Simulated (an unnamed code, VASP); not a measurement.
# AlP3O9 (P2_1/c): VASP beside the unnamed code, part 2 of 2

One calculation is typed for both programs; each brings its own data sets. How far apart do they land? Of the first pair: The structure shown is the start of the unnamed-code relaxation below; VASP solves that cell, so the two are compared at the walk's first step.

VASP 6.6.1 and the unnamed code.

So far: The structure; the unnamed code: relaxation, PBEsol.

### 3. VASP: single point, PBEsol, start cell, pair 1

Level of this step: PBEsol; plane waves and PAW (Al, P, O) (VASP).

The same cell, functional, mesh and smearing now go to VASP, with its own data sets.

Lines of VASP's logs that name or quote its potential files are left out.

INCAR reads:

```
SYSTEM = AlP3O9
PREC = Accurate
ENCUT = 520
EDIFF = 1E-06
NELM = 120
ISMEAR = -1
SIGMA = 0.01
LREAL = Auto
ALGO = Normal
GGA = PS
NBANDS = 184
LORBIT = 11
LWAVE = .FALSE.
LCHARG = .FALSE.
ISIF = 2
LASPH = .TRUE.
GGA_COMPAT = .FALSE.
EFERMI = MIDGAP
KPAR = 8
```

POSCAR reads:

```
AlP3O9
1.0
    6.0840340000      0.0000000000      0.0000000000
    0.0000000000     15.0597720000      0.0000000000
   -2.1316970000      0.0000000000      7.9032190000
Al P O
4 12 36
Direct
    0.6150768624      0.3617501480      0.3767989980
    0.3849231976      0.8617501480      0.1232009388
    0.3849231976      0.6382498520      0.6232009388
    0.6150768624      0.1382498520      0.8767989980
    0.7013058564      0.1628835417      0.5168994115
    0.2986942036      0.6628835417      0.9831005253
    0.2986942036      0.8371164583      0.4831005253
    0.7013058564      0.3371164583      0.0168994115
    0.6448110778      0.4556946314      0.7180161021
    0.3551889822      0.9556946314      0.7819838348
    0.3551889822      0.5443053686      0.2819838348
    0.6448110778      0.0443053686      0.2180161020
    0.0848115857      0.3869868183      0.2905885880
    0.9151884743      0.8869868183      0.2094113488
    0.9151884743      0.6130131817      0.7094113488
    0.0848115857      0.1130131817      0.7905885880
    0.3057874280      0.3418965108      0.3551622763
    0.6942126320      0.8418965108      0.1448376605
    0.6942126320      0.6581034892      0.6448376605
    0.3057874280      0.1581034892      0.8551622763
    0.9225771192      0.3849790521      0.3970222134
    0.0774229408      0.8849790521      0.1029777234
    0.0774229408      0.6150209479      0.6029777234
    0.9225771192      0.1150209479      0.8970222134
    0.6748507585      0.2418083421      0.4079694300
    0.3251493015      0.7418083421      0.0920305068
    0.3251493015      0.7581916579      0.5920305068
    0.6748507585      0.2581916579      0.9079694300
    0.6646678630      0.3786629539      0.6105956320
    0.3353321970      0.8786629539      0.8894043048
    0.3353321970      0.6213370461      0.3894043048
    0.6646678630      0.1213370461      0.1105956320
    0.5660462974      0.1542033140      0.6421649837
    0.4339537626      0.6542033140      0.8578349531
    0.4339537626      0.8457966860      0.3578349531
    0.5660462974      0.3457966860      0.1421649837
    0.4453400082      0.5153108560      0.6610070530
    0.5546600518      0.0153108560      0.8389928838
    0.5546600518      0.4846891440      0.3389928839
    0.4453400082      0.9846891440      0.1610070530
    0.6503798886      0.0768604598      0.4019429615
    0.3496201714      0.5768604598      0.0980569753
    0.3496201714      0.9231395402      0.5980569753
    0.6503798886      0.4231395402      0.9019429615
    0.8735072722      0.5123797359      0.7534134510
    0.1264927879      0.0123797359      0.7465864859
    0.1264927879      0.4876202641      0.2465864859
    0.8735072722      0.9876202641      0.2534134510
    0.9654913401      0.1522123310      0.6084973098
    0.0345087199      0.6522123310      0.8915026270
    0.0345087199      0.8477876690      0.3915026270
    0.9654913401      0.3477876690      0.1084973098
```

KPOINTS reads:

```
Automatic mesh
0
Gamma
5 2 4
0 0 0
```

Potentials, in the order of the species: Al, P and O (PBE family, release 64).

The run is started by

```console
> mpirun -np 8 vasp_std
```

Numbers of over 12 decimals in the logs are rounded to 6 here.

The program printed:

```text
[banner, memory and clock lines left out]
running    8 mpi-ranks, on    1 nodes
[...]
|                                                                             |
|           W    W    AA    RRRRR   N    N  II  N    N   GGGG   !!!           |
|           W    W   A  A   R    R  NN   N  II  NN   N  G    G  !!!           |
|           W    W  A    A  R    R  N N  N  II  N N  N  G       !!!           |
|           W WW W  AAAAAA  RRRRR   N  N N  II  N  N N  G  GGG   !            |
|           WW  WW  A    A  R   R   N   NN  II  N   NN  G    G                |
|           W    W  A    A  R    R  N    N  II  N    N   GGGG   !!!           |
|                                                                             |
|     For optimal performance we recommend to set                             |
|       NCORE = 2 up to number-of-cores-per-socket                            |
|     NCORE specifies how many cores store one orbital (NPAR=cpu/NCORE).      |
|     This setting can greatly improve the performance of VASP for DFT.       |
[...]
|                                                                             |
|     You enforced a specific xc type in the INCAR file but a different       |
|     [... a line on the potential file left out ...]
|     I HOPE YOU KNOW WHAT YOU ARE DOING!                                     |
|                                                                             |

 LDA part: xc-table for (Slater+PW92), standard interpolation
 POSCAR, INCAR and KPOINTS ok, starting setup
[...]
entering main loop
       N       E                     dE             d eps       ncg     rms          rms(c)
DAV:   1     0.209515354749E+04    0.20952E+04   -0.15130E+05  8192   0.145E+03
DAV:   2    -0.267387214655E+03   -0.23625E+04   -0.22969E+04  9760   0.347E+02
DAV:   3    -0.444326169585E+03   -0.17694E+03   -0.17589E+03  9704   0.101E+02
DAV:   4    -0.447543341010E+03   -0.32172E+01   -0.32017E+01  9976   0.143E+01
[...]
DAV:  15    -0.398768351393E+03    0.62980E-06   -0.27374E-05  8976   0.147E-02    0.151E-02
DAV:  16    -0.398768350260E+03    0.11328E-05   -0.13491E-05  9096   0.116E-02    0.104E-02
DAV:  17    -0.398768349555E+03    0.70465E-06   -0.10948E-06  6520   0.375E-03
   1 F= -.39876835E+03 E0= -.39876835E+03  d E =0.000000E+00
```

Parts of OUTCAR (step 3):

```text
  Total       19.8330792     18.7470475     18.1851341      0.0000000      0.0000000     -1.7839693
  in kB       43.8820273     41.4791087     40.2358375      0.0000000      0.0000000     -3.9471526
  external PRESSURE =      41.8656578 kB  Pullay stress =       0.0000000 kB

 POSITION                                       TOTAL-FORCE (eV/Angst)
 -----------------------------------------------------------------------------------
      2.93893      5.44787      2.97793        -0.007412      0.076700     -0.026301
      2.07926     12.97776      0.97368         0.007412      0.076700      0.026301
      1.01341      9.61190      4.92529         0.007412     -0.076700      0.026301
      1.87308      2.08201      6.92953        -0.007412     -0.076700     -0.026301
      3.16490      2.45299      4.08517         0.192663     -0.209672      0.100108
     -0.27841      9.98288      7.76966        -0.192663     -0.209672     -0.100108
      0.78744     12.60678      3.81805        -0.192663      0.209672     -0.100108
      4.23074      5.07690      0.13356         0.192663      0.209672      0.100108
      2.39246      6.86266      5.67464         0.139021      0.165597      0.102248
      0.49403     14.39254      6.18019        -0.139021      0.165597     -0.102248
      1.55988      8.19711      2.22858        -0.139021     -0.165597     -0.102248
      3.45831      0.66723      1.72303         0.139021     -0.165597      0.102248
     -0.10345      5.82793      2.29659        -0.000985      0.181376     -0.279858
      5.12164     13.35782      1.65502         0.000985      0.181376      0.279858
[...]
-----------------------------------------------------------------------------------
    total drift:                               -0.005793     -0.000451      0.005717

  FREE ENERGIE OF THE ION-ELECTRON SYSTEM (eV)
  ---------------------------------------------------
  free  energy   TOTEN  =      -398.7683495551 eV

  energy  without entropy=     -398.7683495551  energy(sigma->0) =     -398.76834956

[... 3 further parts left out ...]
[key lines of the parts left out:]
E-fermi :   2.9199
```

The run ends at a pressure of 4.19 GPa, with forces up to 0.75 eV/Å.

### 4. Side by side

Known differences besides the potentials themselves: the cutoff is 420 eV in the unnamed code and 520 eV in VASP (PREC = Accurate, projectors in real space); the unnamed code makes its cores anew for this functional, VASP keeps those of its PBE data sets. Total energies have different zeros and are not compared.

Forces on 10 of the 52 atoms, those with the largest forces and the largest differences (eV/Å; atoms numbered as in POSCAR):

```tsv
atom	unnamed code x, y, z	VASP x, y, z
O18	-0.557, -0.488, -0.298	-0.539, -0.439, -0.275
O19	-0.557, 0.488, -0.298	-0.539, 0.439, -0.275
O20	0.557, 0.488, 0.298	0.539, 0.439, 0.275
O25	0.066, 0.595, -0.530	0.057, 0.555, -0.479
O26	-0.066, 0.595, 0.530	-0.057, 0.555, 0.479
O27	-0.066, -0.595, 0.530	-0.057, -0.555, 0.479
O28	0.066, -0.595, -0.530	0.057, -0.555, -0.479
O41	-0.179, -0.263, 0.214	-0.136, -0.216, 0.176
O42	0.179, -0.263, -0.214	0.136, -0.216, -0.176
O43	0.179, 0.263, -0.214	0.136, 0.216, -0.176
```

The forces differ by 31 meV/Å r.m.s., which is 9.7 % of the r.m.s. force of 0.319 eV/Å (both taken over all components).

### 5. The unnamed code: relaxation, PBEsol

This run makes the geometry at which the two programs are then compared. The cell compared in this pair holds 739.44 Å³, against 724.13 Å³ for the pair before.

The structure compared here is the end of the unnamed-code relaxation.

This is the run of step 2 again, met here at its other cell.

### 6. VASP: single point, PBEsol, relaxed cell, pair 2

The same cell, functional, mesh and smearing now go to VASP, with its own data sets.

Changes to INCAR since step 3:

```diff
@@ -2,3 +2,3 @@
 PREC = Accurate
-ENCUT = 520
+ENCUT = 600
 EDIFF = 1E-06
```

POSCAR reads:

```
AlP3O9
1.0
    6.1241935320      0.0000000000      0.0001445754
    0.0000000000     15.1729763175      0.0000000000
   -2.1455798731      0.0000000000      7.9575811610
Al P O
4 12 36
Direct
    0.6147037792      0.3619696496      0.3761402731
    0.3852962208      0.8619696496      0.1238597269
    0.3852962208      0.6380303504      0.6238597269
    0.6147037792      0.1380303504      0.8761402731
    0.7012523029      0.1626769030      0.5165033071
    0.2987476971      0.6626769030      0.9834966929
    0.2987476971      0.8373230970      0.4834966929
    0.7012523029      0.3373230970      0.0165033071
    0.6447193157      0.4557799856      0.7170540571
    0.3552806843      0.9557799856      0.7829459429
    0.3552806843      0.5442200144      0.2829459429
    0.6447193157      0.0442200144      0.2170540571
    0.0844262140      0.3872128765      0.2896172983
    0.9155737860      0.8872128765      0.2103827017
    0.9155737860      0.6127871235      0.7103827017
    0.0844262140      0.1127871235      0.7896172983
    0.3057028025      0.3416246967      0.3544481151
    0.6942971975      0.8416246967      0.1455518849
    0.6942971975      0.6583753033      0.6455518849
    0.3057028025      0.1583753033      0.8544481151
    0.9222983435      0.3848539293      0.3969348129
    0.0777016565      0.8848539293      0.1030651871
    0.0777016565      0.6151460707      0.6030651871
    0.9222983435      0.1151460707      0.8969348129
    0.6744415272      0.2417275074      0.4067888991
    0.3255584728      0.7417275074      0.0932111009
    0.3255584728      0.7582724926      0.5932111009
    0.6744415272      0.2582724926      0.9067888991
    0.6648634045      0.3781014709      0.6103332481
    0.3351365955      0.8781014709      0.8896667519
    0.3351365955      0.6218985291      0.3896667519
    0.6648634045      0.1218985291      0.1103332481
    0.5652318402      0.1540747355      0.6419613074
    0.4347681598      0.6540747355      0.8580386926
    0.4347681598      0.8459252645      0.3580386926
    0.5652318402      0.3459252645      0.1419613074
    0.4444159379      0.5153975239      0.6599877370
    0.5555840621      0.0153975239      0.8400122630
    0.5555840621      0.4846024761      0.3400122630
    0.4444159379      0.9846024761      0.1599877370
    0.6481917984      0.0762530042      0.4017623868
    0.3518082016      0.5762530042      0.0982376132
    0.3518082016      0.9237469958      0.5982376132
    0.6481917984      0.4237469958      0.9017623868
    0.8754135963      0.5117065835      0.7534633681
    0.1245864037      0.0117065835      0.7465366319
    0.1245864037      0.4882934165      0.2465366319
    0.8754135963      0.9882934165      0.2534633681
    0.9666634487      0.1520690579      0.6067199621
    0.0333365513      0.6520690579      0.8932800379
    0.0333365513      0.8479309421      0.3932800379
    0.9666634487      0.3479309421      0.1067199621
```

KPOINTS is that of step 3.

The run is started by

```console
> mpirun -np 8 vasp_std
```

The program printed:

```text
[banner, memory and clock lines left out]
running    8 mpi-ranks, on    1 nodes
[...]
[... a notice as in an earlier step ...]

 [... a notice as in an earlier step ...]

 LDA part: xc-table for (Slater+PW92), standard interpolation
 POSCAR, INCAR and KPOINTS ok, starting setup
[...]
entering main loop
       N       E                     dE             d eps       ncg     rms          rms(c)
DAV:   1     0.222653803984E+04    0.22265E+04   -0.16206E+05  8176   0.161E+03
DAV:   2    -0.249162243010E+03   -0.24757E+04   -0.24028E+04  9872   0.359E+02
DAV:   3    -0.443326169331E+03   -0.19416E+03   -0.19297E+03  9744   0.106E+02
DAV:   4    -0.446963825413E+03   -0.36377E+01   -0.36204E+01 10032   0.153E+01
[...]
DAV:  15    -0.399187923032E+03    0.23078E-05   -0.28543E-05  8888   0.164E-02    0.164E-02
DAV:  16    -0.399187921159E+03    0.18730E-05   -0.14466E-05  9072   0.124E-02    0.101E-02
DAV:  17    -0.399187920353E+03    0.80541E-06   -0.14503E-06  6680   0.401E-03
   1 F= -.39918792E+03 E0= -.39918792E+03  d E =0.000000E+00
```

From OUTCAR (step 6):

```text
  Total       -1.9932728     -2.3145137     -2.2174726      0.0000000      0.0000000      0.0475624
  in kB       -4.3189064     -5.0149524     -4.8046894      0.0000000      0.0000000      0.1030554
  external PRESSURE =      -4.7128494 kB  Pullay stress =       0.0000000 kB

 POSITION                                       TOTAL-FORCE (eV/Angst)
 -----------------------------------------------------------------------------------
      2.95753      5.49216      2.99326         0.007567     -0.035206      0.012138
      2.09388     13.07865      0.98568        -0.007567     -0.035206     -0.012138
      1.02109      9.68082      4.96447        -0.007567      0.035206     -0.012138
      1.88474      2.09433      6.97205         0.007567      0.035206      0.012138
      3.18641      2.46829      4.11022        -0.010409      0.009742     -0.055288
     -0.28058     10.05478      7.82630         0.010409      0.009742      0.055288
      0.79221     12.70468      3.84751         0.010409     -0.009742      0.055288
      4.25920      5.11820      0.13143        -0.010409     -0.009742     -0.055288
      2.40989      6.91554      5.70611         0.000748     -0.036076      0.050653
      0.49593     14.50203      6.23041        -0.000748     -0.036076     -0.050653
      1.56872      8.25744      2.25162        -0.000748      0.036076     -0.050653
      3.48268      0.67095      1.72732         0.000748      0.036076      0.050653
     -0.10435      5.87517      2.30467         0.004608     -0.015104      0.010289
      5.15576     13.46166      1.67427        -0.004608     -0.015104     -0.010289
[...]
-----------------------------------------------------------------------------------
    total drift:                                0.000000      0.000000     -0.000000

  FREE ENERGIE OF THE ION-ELECTRON SYSTEM (eV)
  ---------------------------------------------------
  free  energy   TOTEN  =      -399.1879203533 eV

  energy  without entropy=     -399.1879203533  energy(sigma->0) =     -399.18792035

[... 1 part as in an earlier step ...]

[... 2 further parts left out ...]
[key lines of the parts left out:]
E-fermi :   2.6524
```

The run ends at a pressure of -0.47 GPa, with forces up to 0.069 eV/Å.

### 7. Comparison

What differs besides the data sets and the points named for the pairs above, as far as they apply: the cutoff is 420 eV in the unnamed code and 600 eV in VASP (PREC = Accurate, projectors in real space). Total energies have different zeros and are not compared.

Compared:

```tsv
quantity	unnamed code	VASP	difference
pressure (GPa)	0.02	-0.47	+0.49
gap on the k mesh (eV)	5.966	5.929	+0.038
```

Forces on 7 of the 52 atoms, those with the largest forces and the largest differences (eV/Å; atoms numbered as in POSCAR):

```tsv
atom	unnamed code x, y, z	VASP x, y, z
P10	-0.001, -0.001, 0.002	-0.001, -0.036, -0.051
P11	-0.001, 0.001, 0.002	-0.001, 0.036, -0.051
P12	0.001, 0.001, -0.002	0.001, 0.036, 0.051
O41	0.000, -0.001, 0.000	0.040, 0.047, -0.032
O42	0.000, -0.001, 0.000	-0.040, 0.047, 0.032
O43	0.000, 0.001, 0.000	-0.040, -0.047, 0.032
O44	0.000, 0.001, 0.000	0.040, -0.047, -0.032
```

The forces differ by 26 meV/Å r.m.s., where the r.m.s. force is 0.001 eV/Å in the unnamed code and 0.026 eV/Å in VASP: the atoms lie near their places of rest in the unnamed code, so a percentage would say little (all taken over all components). A gap on the mesh is an upper bound, since the band edges may lie between its points.

### 8. What came out

- r.m.s. force difference (single point, PBEsol, start cell, pair 1): 9.7 % of the r.m.s. force
- r.m.s. force difference (single point, PBEsol, relaxed cell, pair 2): 26 meV/Å

The r.m.s. force difference is 9.7 % of the r.m.s. force (single point, PBEsol, start cell, pair 1), beyond the 3 % picked in this series as the mark of a large difference. What causes the difference of the single point, PBEsol, start cell, pair 1 pair stays open here. What causes the difference of the single point, PBEsol, relaxed cell, pair 2 pair stays open here. How closely two codes agree says nothing of how well the functional describes the real material.

[Lines on the potential files, build, host, timing and source positions are cut from VASP's logs without a mark.]

[Logs are printed without paths, hosts, clocks, repeated set-up lines and the standing remarks that a program may print on its own settings, such as how far it seeks lower states.]

[Hosts, paths, dates, database ids (printed as entryN), source tags and the programs' standing remarks are cut or masked in the printed files.]

[VASP runs that did not converge can be left out without a line of their own.]
